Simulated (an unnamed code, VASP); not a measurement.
# Two plane-wave programs on Al3Pd

Contents of INCAR:

```
  PREC = Accurate
  ENCUT = 520
  EDIFF = 1E-6
  ISMEAR = 1
  SIGMA = 0.1
  LREAL = F
  LASPH = T
  NELM = 80
  ALGO = Normal
  ISIF = 2
  LWAVE = F
  LCHARG = T
  GGA = PS
  LELF = T
  LVHAR = T
  NBANDS = 18
```

Contents of KPOINTS:

```
regular mesh
0
Gamma
  4 4 4
```

File POSCAR:

```
Al3Pd
1.0
    3.8957653301      0.0267752253     -0.0139965943
    0.0267752253      3.9112893701      0.0067287479
   -0.0139965943      0.0067287479      3.9410895370
Al Pd
3 1
Direct
    0.9833800000      0.4810900000      0.4730200000
    0.4706800000      0.9964500000      0.5086200000
    0.5171300000      0.5560800000      0.9528100000
    0.0111900000      0.9991600000      0.0361700000
```

Input for the unnamed code:

```yaml
crystal:
  lattice:
    - [3.8957653301224116, 0.026775225292363203, -0.013996594280347953]
    - [0.026775225292363203, 3.9112893701409144, 0.00672874789226428]
    - [-0.013996594280347953, 0.00672874789226428, 3.9410895369931533]
  atoms:
    - { symbol: Al, position: [0.98338, 0.48109, 0.47302] }
    - { symbol: Al, position: [0.47068, 0.99645, 0.50862] }
    - { symbol: Al, position: [0.51713, 0.55608, 0.95281] }
    - { symbol: Pd, position: [0.01119, 0.99916, 0.03617] }
basis:
  ecutwfc: 540.0
  xc_grid: 2
kpoints:
  mp_grid:
    grid: [4, 4, 4]
hamiltonian:
  xc: pbesol
scf:
  convergence:
    dr2_threshold: 1.0e-09
  occupations:
    method: methfessel_paxton
    width: 0.1
output:
  forces: true
  stress: true
```

The cell comes from a database or a generator and needn't be the stable form of this composition.

Alike in both runs: task single point; functional PBEsol; k mesh 4 × 4 × 4; occupations methfessel-paxton of order 1, width 0.1 eV; no spin polarisation.

|  | VASP | unnamed code |
| --- | --- | --- |
| version | VASP 6.6.1 | unnamed code |
| potentials or method | VASP PAW PBE potentials, release 64 (Al, Pd) | plane waves, PAW |
| plane-wave cutoff (eV) | 520 | 540 |
| valence electrons in the cell | 19 | 27 |

The unnamed code gave:

- pressure (GPa): 4.6
- largest component of the traceless stress (GPa): 2.43
- rms of the force components (eV/Å): 0.643

**Question.** What did VASP give for the same quantities?

**Answer.** Pressure (GPa): 4.7; largest component of the traceless stress (GPa): 2.44; rms of the force components (eV/Å): 0.647.

Atom by atom the forces differ by 0.004 eV/Å (rms over components). The two sets of potentials don't hold the same shells in valence. The unnamed code warned: «stress_scf_threshold_loose».

Caveats: the k mesh is coarse (spacing up to 0.40 Å⁻¹), so the values aren't converged; the PAW data sets were made with another functional, which shifts forces and pressure a little (VASP).
